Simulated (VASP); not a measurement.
## ZrO2: pressure against volume scale, fitted and tested on a withheld row

System: ZrO2, 1 Zr and 2 O in the cell, space group Fm-3m. From the study “ZrO2 with optB86b-vdW: from relaxation to properties”.

Method: optB86b-vdW; plane waves and PAW (Zr_sv, O) (VASP 6.6.1). Settings shared by all rows: PAW datasets (Zr_sv, O), PAW release PBE 64, 7×7×7 k-mesh, ENCUT 520 eV, ISMEAR 0, SIGMA 0.05 eV. Semilocal functionals usually underestimate gaps. Spin-orbit coupling is left out; it would split some degenerate bands. No search among competing phases was made, and a listed structure need not be the one stable at ambient conditions. All values are for a static lattice at zero temperature.

The table, with one value held back:

| volume scale | pressure (GPa) |
| --- | --- |
| 0.94 | 17.35 |
| 0.96 | ? |
| 0.98 | 5.14 |
| 1 | -0.07 |
| 1.02 | -4.76 |
| 1.04 | -8.98 |
| 1.06 | -12.82 |

Q: What pressure should the row at volume scale = 0.96 hold? Fit a suitable law to the other rows.

**Law.** The bulk modulus is B = −dP/d ln V, and it changes with volume, so the pressure is fitted as a parabola in u = ln(V/1). In symbols, P = c0 + c1 u + c2 u², with pressure in GPa.

**Fit.** Least squares on 6 rows gives c0 = -0.062324, c1 = -248.842 and c2 = 522.536.

| volume scale | u | computed | fit | computed − fit |
| --- | --- | --- | --- | --- |
| 0.94 | -0.061875 | 17.35 | 17.335 | 0.015 |
| 0.98 | -0.020203 | 5.14 | 5.178 | -0.038 |
| 1 | 0 | -0.07 | -0.062 | -0.008 |
| 1.02 | 0.019803 | -4.76 | -4.785 | 0.025 |
| 1.04 | 0.039221 | -8.98 | -9.018 | 0.038 |
| 1.06 | 0.058269 | -12.82 | -12.788 | -0.032 |

At V = 1, where u = 0, the slope gives B = −dP/d ln V = 249 GPa. The fit crosses zero pressure at u = -2.5e-4, V = 0.9997.

**Prediction.** At volume scale = 0.96, u = -0.040822, so the law predicts 10.967 GPa. The computed value is 10.92 GPa, 0.047 below the prediction (0.4 % of it). The row lies between fitted rows, so this is an interpolation. The miss is 1.6 times the rms residual of the fit, 0.028.

Measured cost of this study's runs, whether or not they are used above (VASP, SCF, optB86b-vdW, ZrO2, 3 atoms, k-mesh 7×7×7, cutoff 520 eV): 6 runs, 24 to 33 s each, on 2 MPI ranks of Intel Xeon 6975P-C (Granite Rapids), shared host.

[Hosts, paths, dates, database ids (printed as entryN), source tags and the programs' standing remarks are cut or masked in the printed files.]

[A measured line is paired with the nearest computed mode of its activity, which favours agreement.]

[In band tables of VASP the shares of atoms and orbitals are scaled to a sum of 1 inside the atoms' spheres.]
